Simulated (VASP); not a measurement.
# ZrHg (P4/mmm) in VASP: relaxation of cell and atoms with PBEsol

Aim: the relaxation of cell and atoms of ZrHg with PBEsol.

Everything below comes from runs of VASP 6.6.1. Logs are shortened: lines on timing, memory, paths and dates and some standing lists are left out, and cuts for length are marked.

### Step 1. The cell of the first run

Symmetry: P4/mmm, No. 123, tetragonal system. Conventional cell: a = 3.103 Å, b = 3.103 Å, c = 4.253 Å, α = 90.00°, β = 90.00°, γ = 90.00°. Zr (site symmetry 4/mmm) has 8 Hg at 3.06 Å and 4 Zr at 3.10 Å within 4.0 Å. Hg (site symmetry 4/mmm) has 8 Zr at 3.06 Å and 4 Hg at 3.10 Å within 4.0 Å.

### Step 2. Relaxation of cell and atoms, PBEsol

The input, INCAR:

```
SYSTEM = ZrHg
PREC     = Accurate       ! precision mode
ENCUT    = 600            ! plane-wave cutoff, eV
EDIFF    = 1E-6           ! SCF threshold, eV
ISMEAR   = -1             ! smearing method
SIGMA    = 0.15           ! smearing width, eV
LREAL    = .FALSE.        ! projectors in reciprocal space
LASPH    = .TRUE.         ! aspherical terms in the spheres
NELM     = 60             ! most SCF steps
ALGO     = Fast           ! electronic algorithm
ISIF     = 3              ! what is computed and relaxed
LWAVE    = .FALSE.        ! write WAVECAR
LCHARG   = .FALSE.        ! write CHGCAR
GGA      = PS             ! functional
IBRION   = 2              ! ionic algorithm
NSW      = 80             ! ionic steps
EDIFFG   = -0.001         ! ionic threshold
```

The input, KPOINTS:

```
regular mesh
0
G
  14 14 10
  0 0 0
```

The input, POSCAR:

```
ZrHg
1.0
    3.1027469758      0.0000000000      0.0000000000
    0.0000000000      3.1027469758      0.0000000000
    0.0000000000      0.0000000000      4.2529879364
Zr Hg
1 1
Direct
    0.5000000000      0.5000000000      0.5000000000
    0.0000000000      0.0000000000      0.0000000000
```

Potentials or basis: VASP PAW PBE potentials, release 64 (Zr_sv, Hg).

Command:

```bash
$ cat potpaw_PBE.64/Zr_sv/POTCAR potpaw_PBE.64/Hg/POTCAR > POTCAR
$ mpirun -np 1 vasp_std > vasp.out
```

OUTCAR:

```text
SYSTEM = ZrHg
   PREC = Accurate
   ENCUT = 600
   EDIFF = 1E-6
   ISMEAR = -1
   LREAL = .FALSE.
   LASPH = .TRUE.
   NELM = 60
   ISIF = 3
   GGA = PS
   IBRION = 2
   NSW = 80
   EDIFFG = -0.001

 ion  position               nearest neighbor table
   1  0.500  0.500  0.500-   2 3.06   2 3.06   2 3.06   2 3.06   2 3.06   2 3.06   2 3.06   2 3.06

   2  0.000  0.000  0.000-   1 3.06   1 3.06   1 3.06   1 3.06   1 3.06   1 3.06   1 3.06   1 3.06

  LATTYP: Found a simple tetragonal cell.
 ALAT       =     3.1027469758
 C/A-ratio  =     1.3707169710

  Lattice vectors:

 A1 = (   3.1027469758,   0.0000000000,   0.0000000000)
 A2 = (   0.0000000000,   3.1027469758,   0.0000000000)
 A3 = (   0.0000000000,   0.0000000000,   4.2529879364)

Analysis of symmetry for initial positions (statically):
=====================================================================
 Subroutine PRICEL returns:
 Original cell was already a primitive cell.

 Routine SETGRP: Setting up the symmetry group for a
 simple tetragonal supercell.

 Subroutine GETGRP returns: Found 16 space group operations
 (whereof 16 operations were pure point group operations)
 out of a pool of 16 trial point group operations.

The static configuration has the point symmetry D_4h.

Analysis of symmetry for dynamics (positions and initial velocities):
=====================================================================
 Subroutine PRICEL returns:
 Original cell was already a primitive cell.

 Routine SETGRP: Setting up the symmetry group for a
 simple tetragonal supercell.

 Subroutine GETGRP returns: Found 16 space group operations
 (whereof 16 operations were pure point group operations)
 out of a pool of 16 trial point group operations.

The dynamic configuration has the point symmetry D_4h.

 Subroutine INISYM returns: Found 16 space group operations
 (whereof 16 operations are pure point group operations),
 and found     1 'primitive' translations

----------------------------------------------------------------------------------------

                                     Primitive cell

  volume of cell :      40.9437

  direct lattice vectors                    reciprocal lattice vectors
     3.102746976  0.000000000  0.000000000     0.322295053  0.000000000  0.000000000
     0.000000000  3.102746976  0.000000000     0.000000000  0.322295053  0.000000000
     0.000000000  0.000000000  4.252987936     0.000000000  0.000000000  0.235128812

  length of vectors
     3.102746976  3.102746976  4.252987936     0.322295053  0.322295053  0.235128812

  position of ions in fractional coordinates (direct lattice)
     0.500000000  0.500000000  0.500000000
     0.000000000  0.000000000  0.000000000

  ion indices of the primitive-cell ions
   primitive index   ion index
                 1           1
                 2           2

----------------------------------------------------------------------------------------

 KPOINTS: regular mesh

Automatic generation of k-mesh.
 Grid dimensions read from file:
 generate k-points for:   14   14   10

 Generating k-lattice:

  Cartesian coordinates                     Fractional coordinates (reciprocal lattice)
     0.023021075  0.000000000  0.000000000     0.071428571  0.000000000  0.000000000
     0.000000000  0.023021075  0.000000000     0.000000000  0.071428571  0.000000000
     0.000000000  0.000000000  0.023512881     0.000000000  0.000000000  0.100000000

  Length of vectors
     0.023021075  0.023021075  0.023512881

  Shift w.r.t. Gamma in fractional coordinates (k-lattice)
     0.000000000  0.000000000  0.000000000

 Subroutine IBZKPT returns following result:
 ===========================================

 Found    216 irreducible k-points:

 Following reciprocal coordinates:
            Coordinates               Weight
  0.000000  0.000000  0.000000      1.000000
  0.071429  0.000000  0.000000      4.000000
  0.142857  0.000000  0.000000      4.000000
  0.214286  0.000000  0.000000      4.000000
  0.285714  0.000000  0.000000      4.000000
  0.357143  0.000000  0.000000      4.000000
[... 16 lines left out ...]
  0.285714  0.214286  0.000000      8.000000
  0.357143  0.214286  0.000000      8.000000
 [... further k-points ...]
   k-points           NKPTS =    216   k-points in BZ     NKDIM =    216   number of bands    NBANDS=     16
   number of dos      NEDOS =    301   number of ions     NIONS =      2
   total plane-waves  NPLWV =  28224
   dimension x,y,z NGX =    28 NGY =   28 NGZ =   36
   dimension x,y,z NGXF=    56 NGYF=   56 NGZF=   72
   ions per type =               1   1
   NGX,Y,Z   is equivalent  to a cutoff of  15.00, 15.00, 14.07 a.u.
   NGXF,Y,Z  is equivalent  to a cutoff of  30.00, 30.00, 28.14 a.u.
 SYSTEM =  ZrHg
   PREC   = accura    normal or accurate (medium, high low for compatibility)
   ISTART =      0    job   : 0-new  1-cont  2-samecut
   ICHARG =      2    charge: 1-file 2-atom 10-const
   ISPIN  =      1    spin polarized calculation?
   LNONCOLLINEAR =      F non collinear calculations
   LSORBIT =      F    spin-orbit coupling
   LASPH  =      T    aspherical Exc in radial PAW
   ENCUT  =  600.0 eV  44.10 Ry    6.64 a.u.   6.20  6.20  8.49*2*pi/ulx,y,z
   NELM   =     60;   NELMIN=  2; NELMDL= -5     # of ELM steps
   EDIFF  = 0.1E-05   stopping-criterion for ELM
   LREAL  =      F    real-space projection
   EDIFFG = -.1E-02   stopping-criterion for IOM
   NSW    =     80    number of steps for IOM
   IBRION =      2    ionic relax: 0-MD 1-quasi-New 2-CG
   NFREE  =      1    steps in history (QN), initial steepest desc. (CG)
   ISIF   =      3    stress and relaxation
   ISYM   =      2    0-nonsym 1-usesym 2-fastsym
   POTIM  = 0.5000    time-step for ionic-motion
   TEBEG  =    0.0;   TEEND  =   0.0 temperature during run
   PSTRESS=    0.0 pullay stress
   NELECT =      24.0000    total number of electrons
   NUPDOWN=      -1.0000    fix difference up-down
   EMIN   =  10.00;   EMAX   =-10.00  energy-range for DOS
   EFERMI =   0.00;   METHOD = LEGACY
   ISMEAR =    -1;   SIGMA  =   0.15  broadening in eV -4-tet -1-fermi 0-gaus
   EFERMI_NEDOS =   21; number of points for ismear=-14 and -15
   IALGO  =     68    algorithm
   IMIX   =      4    mixing-type and parameters
     AMIX     =   0.40;   BMIX     =  1.00
     AMIX_MAG =   1.60;   BMIX_MAG =  1.00
  volume/ion in A,a.u.               =      20.47       138.15
  Fermi-wavevector in a.u.,A,eV,Ry     =   1.370092  2.589098 25.540192  1.877151
  Thomas-Fermi vector in A             =   2.495909
   LORBIT       =      0    0 simple, 1 ext, 2 COOP (PROOUT), +10 PAW based schemes
   GGA     = PS    functional components
   LHFCALC =     F    Hartree Fock is set to
   AEXX    =    0.0000 exact exchange contribution
   IVDW    =     0    specifies the selected vdW correction
   LEPSILON=     F    determine dielectric tensor
   LRPA    =     F    only Hartree local field effects (RPA)
 conjugate gradient relaxation of ions
 non-spin polarized calculation
 RMM-DIIS sequential band-by-band and
  energy-cutoff  :      600.00
  volume of cell :       40.94
 maximum number of plane-waves:      1396
 NGX is ok and might be reduce to    28
   NGX = 13   NGY = 13   NGZ = 17

--------------------------------------- Ionic step        1  -------------------------------------------

 number of electron      24.0000001 magnetization

 Free energy of the ion-electron system (eV)
  ---------------------------------------------------
  ext. energy  EPLUGINS =         0.00000000
  ---------------------------------------------------
  free energy    TOTEN  =       -10.32396122 eV

  energy without entropy =      -10.18833850  energy(sigma->0) =      -10.25614986

------------------------ aborting loop because EDIFF is reached ----------------------------------------

  FORCE on cell =-STRESS in cart. coord.  units (eV):
  Direction    XX          YY          ZZ          XY          YZ          ZX
  --------------------------------------------------------------------------------------
  -------------------------------------------------------------------------------------
  Total        0.2457919      0.2457919      0.0748852      0.0000000      0.0000000      0.0000000
  in kB        9.6181430      9.6181430      2.9303518      0.0000000      0.0000000      0.0000000
  external PRESSURE =       7.3888793 kB  Pullay stress =       0.0000000 kB
[... 89 lines left out ...]
  FREE ENERGIE OF THE ION-ELECTRON SYSTEM (eV)
  ---------------------------------------------------
  free  energy   TOTEN  =       -10.3247873781 eV

  energy  without entropy=      -10.1878467569  energy(sigma->0) =      -10.25631707

[... ionic steps 4 to 10 ...]

--------------------------------------- Ionic step       11  -------------------------------------------

 number of electron      23.9999998 magnetization

------------------------ aborting loop because EDIFF is reached ----------------------------------------

  FORCE on cell =-STRESS in cart. coord.  units (eV):
  Direction    XX          YY          ZZ          XY          YZ          ZX
  --------------------------------------------------------------------------------------
  -------------------------------------------------------------------------------------
  Total       -0.0050493     -0.0050493     -0.0071755      0.0000000      0.0000000      0.0000000
  in kB       -0.1961544     -0.1961544     -0.2787525      0.0000000      0.0000000      0.0000000
  external PRESSURE =      -0.2236871 kB  Pullay stress =       0.0000000 kB
[... 57 lines left out ...]
  energy  without entropy=      -10.1871373581  energy(sigma->0) =      -10.25624902

--------------------------------------- Ionic step       13  -------------------------------------------

 number of electron      23.9999998 magnetization

 Free energy of the ion-electron system (eV)
  ---------------------------------------------------
  ext. energy  EPLUGINS =         0.00000000
  ---------------------------------------------------
  free energy    TOTEN  =       -10.32536062 eV

  energy without entropy =      -10.18715004  energy(sigma->0) =      -10.25625533

 E-fermi :   7.1098     XC(G=0): -11.8221

 val. band max:        7.1059608268   @ k =   0.2857   0.1429   0.0000
 cond. band min:       7.1101406916   @ k =   0.5000   0.1429   0.0000
 fundamental gap:      0.0041798648
 Fermi energy:         7.1097597188

 k-point     1 :       0.0000    0.0000    0.0000
  band No.  band energies     occupation
      1     -41.7263      2.00000
      2     -19.9065      2.00000
      3     -19.4108      2.00000
      4     -19.4108      2.00000
      5      -1.8583      2.00000
      6      -1.2004      2.00000
[... 8 lines left out ...]
     15      10.4800      0.00000
     16      11.5194      0.00000
[... 420 lines left out ...]
  band No.  band energies     occupation
      1     -41.6496      2.00000
      2     -19.9227      2.00000
      3     -19.8195      2.00000
      4     -19.6169      2.00000
      5      -0.5662      2.00000
      6      -0.5645      2.00000
[... 8 lines left out ...]
     15       9.4719      0.00000
     16      11.8273      0.00000

 [... further k-points ...]

------------------------ aborting loop because EDIFF is reached ----------------------------------------

  FORCE on cell =-STRESS in cart. coord.  units (eV):
  Direction    XX          YY          ZZ          XY          YZ          ZX
  --------------------------------------------------------------------------------------
  -------------------------------------------------------------------------------------
  Total        0.0007448      0.0007448     -0.0015735      0.0000000      0.0000000      0.0000000
  in kB        0.0289415      0.0289415     -0.0611404      0.0000000      0.0000000      0.0000000
  external PRESSURE =      -0.0010858 kB  Pullay stress =       0.0000000 kB
[... 17 lines left out ...]
  FREE ENERGIE OF THE ION-ELECTRON SYSTEM (eV)
  ---------------------------------------------------
  free  energy   TOTEN  =       -10.3253606161 eV

  energy  without entropy=      -10.1871500392  energy(sigma->0) =      -10.25625533

 reached required accuracy - stopping structural energy minimisation
```

Run time: 6.4 min. Hardware: 1 thread of Intel Xeon 6975P-C (Granite Rapids), shared host; peak memory 0.34 GiB.

Results:

| Property | Result |
| --- | --- |
| Free energy | -10.3254 eV |
| Relaxed volume | 20.62 Å³/atom |
| Relaxed cell | a = 3.124 Å, b = 3.124 Å, c = 4.226 Å, α = 90.00°, β = 90.00°, γ = 90.00° |
| Space group after relaxing (to 0.1 Å) | P4/mmm (No. 123) |
| Energy gained by relaxing | 0.7 meV/atom |
| Ionic steps | 13 |
| Pressure after relaxing | 0.0 GPa |
| Band gap on the k mesh | zero (bands 12 and 13 overlap by 1.44 eV) |

Step by step:
```csv
step,energy change (eV),largest force (eV/Å),pressure (GPa),volume (Å³)
1,0.0000,0.0000,0.74,40.94
2,-0.0003,0.0000,-0.81,41.51
3,-0.0008,0.0000,-0.13,41.25
4,-0.0012,0.0000,-0.09,41.24
5,-0.0014,0.0000,0.01,41.23
6,-0.0014,0.0000,0.01,41.23
7,-0.0014,0.0000,0.01,41.23
8,-0.0014,0.0000,0.00,41.24
9,-0.0014,0.0000,-0.02,41.25
10,-0.0014,0.0000,-0.02,41.24
11,-0.0014,0.0000,-0.02,41.24
12,-0.0014,0.0000,-0.01,41.24
13,-0.0014,0.0000,0.00,41.23
```

Final structure:
```yaml
crystal:
  lattice:
    - [3.12357, 0.00000, 0.00000]
    - [0.00000, 3.12357, 0.00000]
    - [0.00000, 0.00000, 4.22624]
  atoms:
    - { symbol: Zr, position: [0.50000, 0.50000, 0.50000] }
    - { symbol: Hg, position: [0.00000, 0.00000, 0.00000] }
```

Caveat: the PAW data sets were made with another functional, which shifts forces and pressure a little; spin-orbit coupling is left out, which moves the levels of the heavy elements. Zero-point motion and thermal expansion aren't in these numbers.
